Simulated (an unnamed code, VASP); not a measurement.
**PbO (Litharge): VASP beside the unnamed code**

Aim: how closely do two programs agree when they are given the same cell, functional and k mesh? The cell is taken from a series of runs on this material, whose earlier steps may have relaxed, scaled, displaced or heated it; both programs get it as it stands.

Calculated with the unnamed code; plane waves, with VASP 6.6.1 beside it; HSE06.

**1. The starting structure**

It takes space group P4/nmm (No. 129, tetragonal). Conventional cell: a = 3.990 Å, b = 3.990 Å, c = 4.560 Å, α = 90.00°, β = 90.00°, γ = 90.00°. Nearest to Pb lie 4 O at 2.33 Å. O has 4 Pb at 2.33 Å nearest. Farther neighbours and most contacts between anions are not listed.

**2. VASP: single point, HSE06**

A single point takes one fixed geometry, so differences don't come from the geometry; what else differs is listed under the comparison.

Lines of VASP's logs that name or quote its potential files are left out.

The run reads the wave functions of an earlier VASP run, which isn't shown here.

File INCAR:

```
SYSTEM = PbO
PREC = Accurate
ENCUT = 520
EDIFF = 1E-06
NELM = 100
ISMEAR = 0
SIGMA = 0.01
LREAL = .FALSE.
ALGO = Normal
LHFCALC = .TRUE.
AEXX = 0.25
GGA = PE
HFSCREEN = 0.208
LASPH = .TRUE.
NBANDS = 26
PRECFOCK = Fast
LORBIT = 11
LWAVE = .FALSE.
LCHARG = .FALSE.
KPAR = 4
NCORE = 2
ISIF = 2
```

File POSCAR:

```
PbO
1.0
    3.9900000000      0.0000000000      0.0000000000
    0.0000000000      3.9900000000      0.0000000000
    0.0000000000      0.0000000000      4.5600000000
Pb O
2 2
Direct
    0.0000000000      0.5000000000      0.3130263158
    0.5000000000      0.0000000000      0.7856578947
    0.0000000000      0.0000000000      0.0493421053
    0.5000000000      0.5000000000      0.0493421053
```

File KPOINTS:

```
Automatic mesh
0
Gamma
4 4 3
0 0 0
```

PAW data sets: Pb_d and O (PBE family, release 64).

On the command line:

```
$ mpirun -np 8 vasp_std
```

Numbers of over 12 decimals in the logs are rounded to 6 here.

The log of the run:

```text
[banner, memory and clock lines left out]
running    8 mpi-ranks, on    1 nodes
 distrk:  each k-point on    2 cores,    4 groups
 distr:  one band on    2 cores,    1 groups

 POSCAR found type information on POSCAR PbO
 POSCAR found :  2 types and       4 ions
 LDA part: xc-table for (Slater+PW92), standard interpolation
 found WAVECAR, reading the header
 POSCAR, INCAR and KPOINTS ok, starting setup
 FFT: planning ... GRIDC
 FFT: planning ... GRID_SOFT
 FFT: planning ... GRID
 reading WAVECAR
 the WAVECAR file was read successfully
 initial charge from wavefunction
 entering main loop
       N       E                     dE             d eps       ncg     rms          rms(c)
DAV:   1    -0.262709928937E+02   -0.26271E+02   -0.10123E+00   814   0.108E+01    0.872E-01
DAV:   2    -0.262770165976E+02   -0.60237E-02   -0.11873E-01   748   0.213E+00    0.521E-01
DAV:   3    -0.262760202126E+02    0.99639E-03   -0.19722E-02   978   0.987E-01    0.369E-01
DAV:   4    -0.262750187434E+02    0.10015E-02   -0.11905E-03   916   0.472E-01    0.200E-01
DAV:   5    -0.262747401844E+02    0.27856E-03   -0.92291E-04   844   0.242E-01    0.945E-02
DAV:   6    -0.262746606815E+02    0.79503E-04   -0.67366E-05   844   0.954E-02    0.559E-02
DAV:   7    -0.262746415486E+02    0.19133E-04   -0.40808E-05   852   0.579E-02    0.349E-02
DAV:   8    -0.262746396886E+02    0.18599E-05   -0.99361E-06   730   0.257E-02    0.209E-02
DAV:   9    -0.262746398551E+02   -0.16650E-06   -0.32090E-06   630   0.154E-02
   1 F= -.26274640E+02 E0= -.26274640E+02  d E =-.496161E-64
```

OUTCAR, selected parts (step 2):

```text
ion  position               nearest neighbor table
   1  0.000  0.500  0.313-   3 2.33   4 2.33   3 2.33   4 2.33   2 3.55   2 3.55   2 3.55   2 3.55
                             2 3.71   2 3.71   2 3.71   2 3.71
   2  0.500  0.000  0.786-   3 2.33   4 2.33   4 2.33   3 2.33   1 3.55   1 3.55   1 3.55   1 3.55
                             1 3.71   1 3.71   1 3.71   1 3.71
   3  0.000  0.000  0.049-   1 2.33   1 2.33   2 2.33   2 2.33
   4  0.500  0.500  0.049-   1 2.33   1 2.33   2 2.33   2 2.33

  LATTYP: Found a simple tetragonal cell.
 ALAT       =     3.9900000000
 C/A-ratio  =     1.1428571429

 Subroutine GETGRP returns: Found 16 space group operations
 (whereof  4 operations were pure point group operations)

The static configuration has the point symmetry C_2v.
 The point group associated with its full space group is D_4h.

 Found     12 irreducible k-points:

   k-points           NKPTS =     12   k-points in BZ     NKDIM =     48   number of bands    NBANDS=     26

   dimension x,y,z NGX =    30 NGY =   30 NGZ =   36
   dimension x,y,z NGXF=    60 NGYF=   60 NGZF=   72

   ENCUT  =  520.0 eV  38.22 Ry    6.18 a.u.   7.42  7.42  8.48*2*pi/ulx,y,z

   NELECT =      40.0000    total number of electrons

 k-points in reciprocal lattice and weights: Automatic mesh
   0.00000000  0.00000000  0.00000000       0.021
   0.25000000  0.00000000  0.00000000       0.083
   0.50000000  0.00000000  0.00000000       0.042
   0.25000000  0.25000000  0.00000000       0.083
   0.50000000  0.25000000  0.00000000       0.083
   0.50000000  0.50000000  0.00000000       0.021
   0.00000000  0.00000000  0.33333333       0.042
   0.25000000  0.00000000  0.33333333       0.167
   0.50000000  0.00000000  0.33333333       0.083
   0.25000000  0.25000000  0.33333333       0.167
   0.50000000  0.25000000  0.33333333       0.167
   0.50000000  0.50000000  0.33333333       0.042

  exchange ACFDT corr.  =         0.00000000  see jH, gK, PRB 81, 115126

 average (electrostatic) potential at core
       1 -84.7101       2 -84.7102       3 -62.1832       4 -62.1832

 E-fermi :   5.4692

 k-point     1 :       0.0000    0.0000    0.0000
  band No.  band energies     occupation
    ...
     16       0.4762      2.00000
     17       3.2859      2.00000
     18       3.3684      2.00000
     19       3.3684      2.00000
     20       5.3513      2.00000
     21       9.3868      0.00000
     22      11.5864      0.00000
     23      11.5864      0.00000
     24      13.1126      0.00000
     25      13.9679      0.00000
    ...

 k-point     2 :       0.2500    0.0000    0.0000
  band No.  band energies     occupation
    ...
     16       0.9247      2.00000
     17       2.5171      2.00000
     18       2.9246      2.00000
     19       3.1314      2.00000
     20       5.1372      2.00000
     21       9.7687      0.00000
     22      10.4866      0.00000
     23      11.9682      0.00000
     24      13.0069      0.00000
     25      13.9125      0.00000
    ...

 k-point     3 :       0.5000    0.0000    0.0000
  band No.  band energies     occupation
    ...
     16       1.8060      2.00000
     17       1.8871      2.00000
     18       1.8871      2.00000
     19       3.5116      2.00000
     20       3.5116      2.00000
     21      10.1401      0.00000
     22      10.1401      0.00000
     23      13.0066      0.00000
     24      13.0066      0.00000
     25      14.2069      0.00000
    ...

  Total        0.5355583      0.5355583      0.4724505      0.0000000      0.0000000      0.0000000
  in kB       11.8197062     11.8197062     10.4269246      0.0000000      0.0000000      0.0000000
  external PRESSURE =      11.3554457 kB  Pullay stress =       0.0000000 kB

  energy-cutoff  :      520.00
  volume of cell :       72.60
      direct lattice vectors                 reciprocal lattice vectors
     3.990000000  0.000000000  0.000000000     0.250626566  0.000000000  0.000000000
     0.000000000  3.990000000  0.000000000     0.000000000  0.250626566  0.000000000
     0.000000000  0.000000000  4.560000000     0.000000000  0.000000000  0.219298246

 POSITION                                       TOTAL-FORCE (eV/Angst)
 -----------------------------------------------------------------------------------
      0.00000      1.99500      1.42740         0.000000     -0.000000     -0.902756
      1.99500      0.00000      3.58260         0.000000     -0.000000      0.902756
      0.00000      0.00000      0.22500         0.000000      0.000000     -0.000000
      1.99500      1.99500      0.22500        -0.000000      0.000000     -0.000000
 -----------------------------------------------------------------------------------
    total drift:                                0.000005     -0.000006      0.000381

  FREE ENERGIE OF THE ION-ELECTRON SYSTEM (eV)
  ---------------------------------------------------
  free  energy   TOTEN  =       -26.2746398551 eV

  energy  without entropy=      -26.2746398551  energy(sigma->0) =      -26.27463986

 total charge
# of ion       s       p       d       tot
------------------------------------------
    1        1.390   0.608   9.885  11.883
    2        1.390   0.608   9.885  11.883
    3        1.579   3.421   0.000   5.001
    4        1.579   3.421   0.000   5.001
--------------------------------------------------
tot          5.940   8.058  19.769  33.767

[... 3 further parts left out ...]
```

The run ends at a pressure of 1.14 GPa, with forces up to 0.90 eV/Å.

**3. The unnamed code: single point, HSE06**

Unnamed-code runs on PAW files that the input asks for by source.

The same cell, functional and mesh now go to the unnamed code, which takes its cutoff from its data sets.

File input.yaml:

```yaml
crystal:
  lattice:
    - [3.99, 0.0, 0.0]
    - [0.0, 3.99, 0.0]
    - [0.0, 0.0, 4.56]
  atoms:
    - { symbol: Pb, position: [0.0, 0.5, 0.3130263158] }
    - { symbol: Pb, position: [0.5, 0.0, 0.7856578947] }
    - { symbol: O, position: [0.0, 0.0, 0.0493421053] }
    - { symbol: O, position: [0.5, 0.5, 0.0493421053] }
kpoints:
  mp_grid: { grid: [4, 4, 3] }
hamiltonian:
  xc: hse06
  pseudopotentials: { kind: paw, source: dft }
scf:
  occupations: { method: fixed }
  n_extra_bands: 5
  lower_state_search: "off"
  convergence: { dr2_threshold: 1.0e-09 }
output:
  eigenvalues: true
```

On the command line:

```
$ dft run input.yaml --threads 16 --pin off --max-ram 73728MiB --backend cpu --events-out ev --progress --plain --runs-dir out
```

The log of the run:

```text
scf.n_extra_bands = 5 over 28 filled bands (N_el = 56.0): the run solves 33 bands
Engine: dft, aarch64-unknown-linux-gnu
Pseudopotentials: kind: paw
Pseudopotential: Pb, paw, valence charge 22, recommended cutoff 580 eV (normal), Pb.paw
Pseudopotential: O, paw, valence charge 6, recommended cutoff 930 eV (normal), O.paw
Functional definition: HSE06
  parameter a = 0.25
  parameter omega = 0.11/bohr
  exchange = pbe_x - a*pbe_x_sr(omega) + a*exact_x_sr(omega)
  correlation = pbe_c
davidson cushion auto → on  (no smearing: the cushion is to keep the highest requested band from converging to the state above it; pin scf.eigensolver.cushion to override)
Crystal: 4 atoms, lattice volume = 72.596 Å³
Basis set: ecut = 930 eV, 4631 PW (Γ)
Bands: 33, of which v1, the nominal top of the filled ones, is band 28 counted from 1 (27 counted from 0)
Symmetry: 16 space group operations
Space group: P4/nmm (ITA 129), of the structure as read, at distance tolerance 4.2e-5 Å
k-points: 12 of 48
Non-local potential: Pb, projectors of the file, l = 0: 3, l = 1: 3, l = 2: 3, l = 3: 2
Non-local potential: O, projectors of the file, l = 0: 2, l = 1: 2, l = 2: 1
PAW form: soft (Blöchl's): semilocal exchange-correlation on the pseudo side does not see the compensation charge
PAW frozen core: Pb, regenerated for the run's functional, and the local potential with it (the file was generated under x = pbe(κ = 0.804, μ = 0.219515), c = pbe(β = 0.066725))
PAW frozen core: O, regenerated for the run's functional, and the local potential with it (the file was generated under x = pbe(κ = 0.804, μ = 0.219515), c = pbe(β = 0.066725))
PAW one-centre angular grid: Pb, 590 points (default); XC on 64 Gauss nodes
PAW one-centre angular grid: O, 110 points (default); XC on 64 Gauss nodes
Initial density: superposition of atomic densities (chi_scale 0.1, normalization cell, long waves kept (reshape's long-wave potential 0.07 eV rms))
Initial wavefunctions: pseudopotential atomic-orbital guess
Functional: x = pbe(κ = 0.804, μ = 0.219515), c = pbe(β = 0.066725), warm-up for x = pbe(κ = 0.804, μ = 0.219515) + 0.25 (exact − pbe) at short range (hse, ω = 0.207870 Å⁻¹), c = pbe(β = 0.066725); HSE06 as pw.x's `hse` composes it (authors' and Libxc's form: `xc: wpbeh`)
SCF iter   1: F=—  HF=-31720.531574 eV  |F-HF|=—  |Δ(HF+E_count)|=         —  Δρ=4.35e-2  dr2=1.47e0  ethr=1.00e-1  ⟨swp⟩=3.8  Hψ=1021  notcnv=0
preconditioner: auto → none  [insulator: Δε(μ)=1.027 eV  Ē_g=16.409 eV  n_scr=18 (ndim 8)  ℏωp=27.6 eV  f_vac=0.000]
SCF iter   2: F=—  HF=-31720.297065 eV  |F-HF|=—  |Δ(HF+E_count)|=   2.35e-1  Δρ=3.29e-2  dr2=4.66e-1  ethr=2.62e-3  ⟨swp⟩=3.3  Hψ=1127  notcnv=0
SCF iter   3: F=—  HF=-31720.274999 eV  |F-HF|=—  |Δ(HF+E_count)|=   2.21e-2  Δρ=1.68e-2  dr2=2.71e-1  ethr=8.32e-4  ⟨swp⟩=3.1  Hψ=1023  notcnv=0  defer=1
iter 4 solved again at ethr=1.97e-5 eV; its pass at ethr=4.83e-4 eV (dr2=1.10e-2 eV) is discarded
SCF iter   4: F=—  HF=-31720.230970 eV  |F-HF|=—  |Δ(HF+E_count)|=   4.40e-2  Δρ=5.10e-3  dr2=1.11e-2  ethr=1.97e-5  ⟨swp⟩=2.5  Hψ=1793  notcnv=0  defer=2
SCF iter   5: F=—  HF=-31720.233359 eV  |F-HF|=—  |Δ(HF+E_count)|=   2.39e-3  Δρ=7.12e-4  dr2=1.83e-4  ethr=1.97e-5  ⟨swp⟩=3.1  Hψ=935  notcnv=0
SCF iter   6: F=-31720.233552 eV  HF=-31720.233546 eV  |F-HF|=6.06e-6  |Δ(HF+E_count)|=   1.87e-4  Δρ=1.78e-4  dr2=8.78e-6  ethr=3.26e-7  ⟨swp⟩=3.0  Hψ=1234  notcnv=0
SCF 1 stopped early in 6 iterations: F = -31720.233552 eV  dr2 = 8.78e-6
  greatest PAW one-centre occupation: 1.000 electrons in one spin orbital (limit 2), on the Pb atom at site 1 (counted from 0), in its partial waves of l = 0
Initial density: handed on by an earlier stage of this run
Initial wavefunctions: those handed on with the density
Functional: x = pbe(κ = 0.804, μ = 0.219515) + 0.25 (exact − pbe) at short range (hse, ω = 0.207870 Å⁻¹), c = pbe(β = 0.066725); HSE06 as pw.x's `hse` composes it (authors' and Libxc's form: `xc: wpbeh`)
Exchange kernel: α = 0.2500, screened, ω = 0.2079 Å⁻¹, Wigner–Seitz truncation, v(0) = 1027.1943 eV·Å³, q-mesh 4×4×3, nearest image of the exchange supercell L = 13.68 Å, pair-density grid 40×40×48, without the augmentation charges, whose exchange is taken in its separable form by FFT convolution over the k-point mesh (the finest that the files' search goes to), smooth part of the exact exchange by density-matrix convolution
Frozen-core exchange: fock
SCF iter   1: F=—  HF=-31725.184020 eV  |F-HF|=—  |Δ(HF+E_count)|=         —  Δρ=9.77e-3  dr2=7.88e-2  ethr=1.57e-7  ⟨swp⟩=7.0  Hψ=2236  notcnv=0
preconditioner: auto → none  [insulator: Δε(μ)=1.506 eV  Ē_g=18.287 eV  n_scr=18 (ndim 8)  ℏωp=27.6 eV  f_vac=0.043]
SCF iter   2: F=—  HF=-31725.161387 eV  |F-HF|=—  |Δ(HF+E_count)|=   2.26e-2  Δρ=2.44e-3  dr2=4.65e-3  ethr=1.57e-7  ⟨swp⟩=5.1  Hψ=1701  notcnv=0
SCF iter   3: F=—  HF=-31725.178296 eV  |F-HF|=—  |Δ(HF+E_count)|=   1.69e-2  Δρ=1.47e-3  dr2=1.03e-3  ethr=1.57e-7  ⟨swp⟩=4.2  Hψ=1652  notcnv=0
SCF iter   4: F=—  HF=-31725.178000 eV  |F-HF|=—  |Δ(HF+E_count)|=   2.97e-4  Δρ=2.11e-4  dr2=4.96e-5  ethr=1.57e-7  ⟨swp⟩=3.2  Hψ=1278  notcnv=0
SCF iter   5: F=-31725.178190 eV  HF=-31725.178197 eV  |F-HF|=7.40e-6  |Δ(HF+E_count)|=   1.98e-4  Δρ=1.28e-4  dr2=1.11e-5  ethr=5.36e-8  ⟨swp⟩=3.5  Hψ=1205  notcnv=0  defer=1
SCF 2 stopped early in 5 iterations: F = -31725.178190 eV  dr2 = 1.11e-5
hybrid outer 1: dexx = +1.980e-2 eV, tail = 3.49e-5 eV
Exchange kernel: α = 0.2500, screened, ω = 0.2079 Å⁻¹, Wigner–Seitz truncation, v(0) = 1027.1943 eV·Å³, q-mesh 4×4×3, nearest image of the exchange supercell L = 13.68 Å, pair-density grid 40×40×48, without the augmentation charges, whose exchange is taken in its separable form by FFT convolution over the k-point mesh (the finest that the files' search goes to), smooth part of the exact exchange by density-matrix convolution
Frozen-core exchange: fock
SCF iter   1: F=—  HF=-31725.178354 eV  |F-HF|=—  |Δ(HF+E_count)|=         —  Δρ=3.64e-5  dr2=6.71e-7  ethr=3.11e-7  ⟨swp⟩=2.3  Hψ=880  notcnv=0
preconditioner: auto → none  [insulator: Δε(μ)=1.437 eV  Ē_g=18.251 eV  n_scr=18 (ndim 8)  ℏωp=27.6 eV  f_vac=0.047]
SCF iter   2: F=—  HF=-31725.178355 eV  |F-HF|=—  |Δ(HF+E_count)|=   5.29e-7  Δρ=2.80e-5  dr2=5.26e-7  ethr=9.97e-10  ⟨swp⟩=3.8  Hψ=1274  notcnv=0  defer=2
iter 3 solved again at ethr=3.32e-11 eV; its pass at ethr=8.76e-10 eV (dr2=1.86e-8 eV) is discarded
SCF iter   3: F=—  HF=-31725.178355 eV  |F-HF|=—  |Δ(HF+E_count)|=   1.04e-7  Δρ=7.13e-6  dr2=1.91e-8  ethr=3.32e-11  ⟨swp⟩=2.2  Hψ=1817  notcnv=0
SCF iter   4: F=—  HF=-31725.178355 eV  |F-HF|=—  |Δ(HF+E_count)|=   1.53e-8  Δρ=2.27e-6  dr2=2.77e-9  ethr=3.24e-11  ⟨swp⟩=3.4  Hψ=1067  notcnv=0  defer=2
SCF iter   5: F=-31725.178355 eV  HF=-31725.178355 eV  |F-HF|=2.22e-10  |Δ(HF+E_count)|=  5.93e-10  Δρ=5.91e-7  dr2=4.97e-10  ethr=4.68e-12  ⟨swp⟩=3.2  Hψ=1016  notcnv=0
SCF 3 converged in 5 iterations: F = -31725.178355 eV  dr2 = 4.97e-10
hybrid outer 2: dexx = +5.088e-7 eV, tail = 2.66e-9 eV, Δε = 1.57e-3 eV (about 1.81e-5 eV left of the loop's levels)
hybrid SCF converged: 2 outer / 10 inner (+6 warm-up), last move |dexx| = 5.09e-7 eV, tail = 2.66e-9 eV
Stability not checked: this state was not tested for a lower state beside it, because the functional holds exact exchange (a hybrid, or Hartree-Fock), whose exchange loop this test does not read (fock_operator; see scf.lower_state_search)
Free energy (F): -31725.178355 eV
Frozen-core exchange: fock
Harris-Foulkes:  -31725.178355 eV  (|F-HF|=2.22e-10)
Internal energy: -31725.178355 eV  (E = F + TS)
E sigma→0 (E₀):  -31725.178355 eV
Fermi energy:    10.938525 eV
--- Per-component energies (eV) ---
  E_band       = -1462.896691
  E_kinetic    = 2089.614738
  E_local      = -11217.730174  (includes V_loc(G=0)·N_el)
  E_nonlocal   = 2954.038041
  E_hartree    = 3581.812507
  E_xc         = -525.523527
  E_vxc        = -642.663875  (∫ρ·V_xc dr)
  E_exx        = -219.405703  (= α·E_x^exact, valence–valence)
  E_paw        = -21242.589335  (= ΣΔE_a)
  E_vpaw       = -1370.968830  (= ΣTr[D̂ρ^β])
  E_aug_tail   = -0.000005  (compensation charges beyond the density's cutoff)
  E_ewald      = -7141.911526
  E_core_change = -3.483371  (= ΣΔE_core)
  E_smearing   = -0.000000  (= −TS)
  E_closure    = -0.000000  (closes the sum)
  Σ components = -31725.178355   (vs F -31725.178355, Δ=0.00e0)
--- Band table (eV; the first three rows and the last of 12) ---
  k-point 0: bands = [... 24 lower, 8.8733, 8.9540, 8.9540, 10.9385, 14.9980, 17.1688, 17.1688, 18.7105, ... 1 higher]
  k-point 1: bands = [... 24 lower, 8.7979, 8.9418, 8.9418, 10.4803, 14.0956, 15.5726, 15.5726, 16.2602, ... 1 higher]
  k-point 2: bands = [... 24 lower, 8.1022, 8.5123, 8.7176, 10.7174, 15.3612, 16.0934, 17.5499, 18.5977, ... 1 higher]
  k-point 11: bands = [... 24 lower, 8.4613, 8.4613, 9.6211, 9.6211, 14.2527, 14.2527, 18.0662, 18.0662, ... 1 higher]
```

It took 10 s on 16 threads of Arm Neoverse V2, shared host; peak memory 4.8 GiB.

In the SCF lines HF is the Harris–Foulkes energy and dr2 the Hartree energy of the density residual, in eV; the loop may stop once dr2 is under the threshold and the program's other checks hold. Hψ counts applications of the Hamiltonian.

**4. Differences**

Known differences besides the potentials themselves: exact exchange at q = 0 is treated differently, which shows on coarse meshes; VASP keeps PBE cores, the unnamed code makes them for the functional; fixed occupations in the unnamed code, narrow Gaussian smearing in VASP; the data sets hold 56 valence electrons in the unnamed code (on PAW files that the input asks for by source) and 40 in VASP; the cutoff is 930 eV in the unnamed code and 520 eV in VASP; VASP takes a coarser grid for exact exchange (PRECFOCK = Fast). Total energies have different zeros and are not compared.

The two programs side by side:

```csv
quantity,unnamed code,VASP,difference
gap on the k mesh (eV),1.437,1.440,-0.002
```

A gap on the mesh is an upper bound, since the band edges may lie between its points; neither run holds spin-orbit coupling, which can move the band edges of a compound of Pb.

**5. Summary of results**

- difference in gap on the k mesh (single point, HSE06): -0.0025 eV

What this shows: The difference in gap on the k mesh is -0.0025 eV (single point, HSE06), within the 0.08 eV picked in this series as the mark of a large difference. The data sets hold unlike numbers of valence electrons (56 in the unnamed code and 40 in VASP), so part of the differences may come from the potentials. Such differences can come from data sets, numerical settings and the points named under the comparisons, not from the functional's error against experiment.

[Lines on the potential files, build, host, timing and source positions are cut from VASP's logs without a mark.]

[Logs are printed without paths, hosts, clocks, repeated set-up lines and the standing remarks that a program may print on its own settings, such as how far it seeks lower states.]

[Hosts, paths, dates, database ids (printed as entryN), source tags and the programs' standing remarks are cut or masked in the printed files.]

[VASP runs that did not converge can be left out without a line of their own.]
